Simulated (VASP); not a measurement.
# HgPd (P4/mmm) in VASP: a series of runs, part 3 of 3

VASP 6.6.1. The steps go on from the part before.

**6. Overview**

```tsv
cell	gap on the mesh (eV)	pressure (GPa)
a = 3.103, b = 3.103, c = 3.849 Å, 2 atoms	none	-5.4
a = 3.141, b = 3.141, c = 3.897 Å, 2 atoms	none	-8.5
a = 2.916, b = 2.916, c = 3.618 Å, 2 atoms	none	26.7
a = 2.949, b = 2.949, c = 3.658 Å, 2 atoms	none	18.4
```

Alike in all rows: task single point; level r2SCAN; potentials or basis VASP PAW PBE potentials, release 64 (Hg, Pd); no spin polarisation; k mesh 14 × 14 × 12; cutoff (eV) 520; smearing gaussian 0.1 eV.

Caveats: the PAW data sets were made with another functional, which shifts forces and pressure a little; spin-orbit coupling is left out, which moves the levels of the heavy elements; the cell stands under tension (at least some runs); the cell stands under pressure (at least some runs).

Absolute energies hang on the potentials; compare differences alone.

Cost: 4 timed runs behind this (r2SCAN single point; inputs of 2 atoms) needed 2.1 to 9.4 min of wall time each, on one MPI rank of Intel Xeon 6975P-C (Granite Rapids) or Intel Xeon 8259CL. Launch command: `mpirun -np 1 vasp_std > vasp.out`. The hosts were shared with other jobs, which can slow a run.
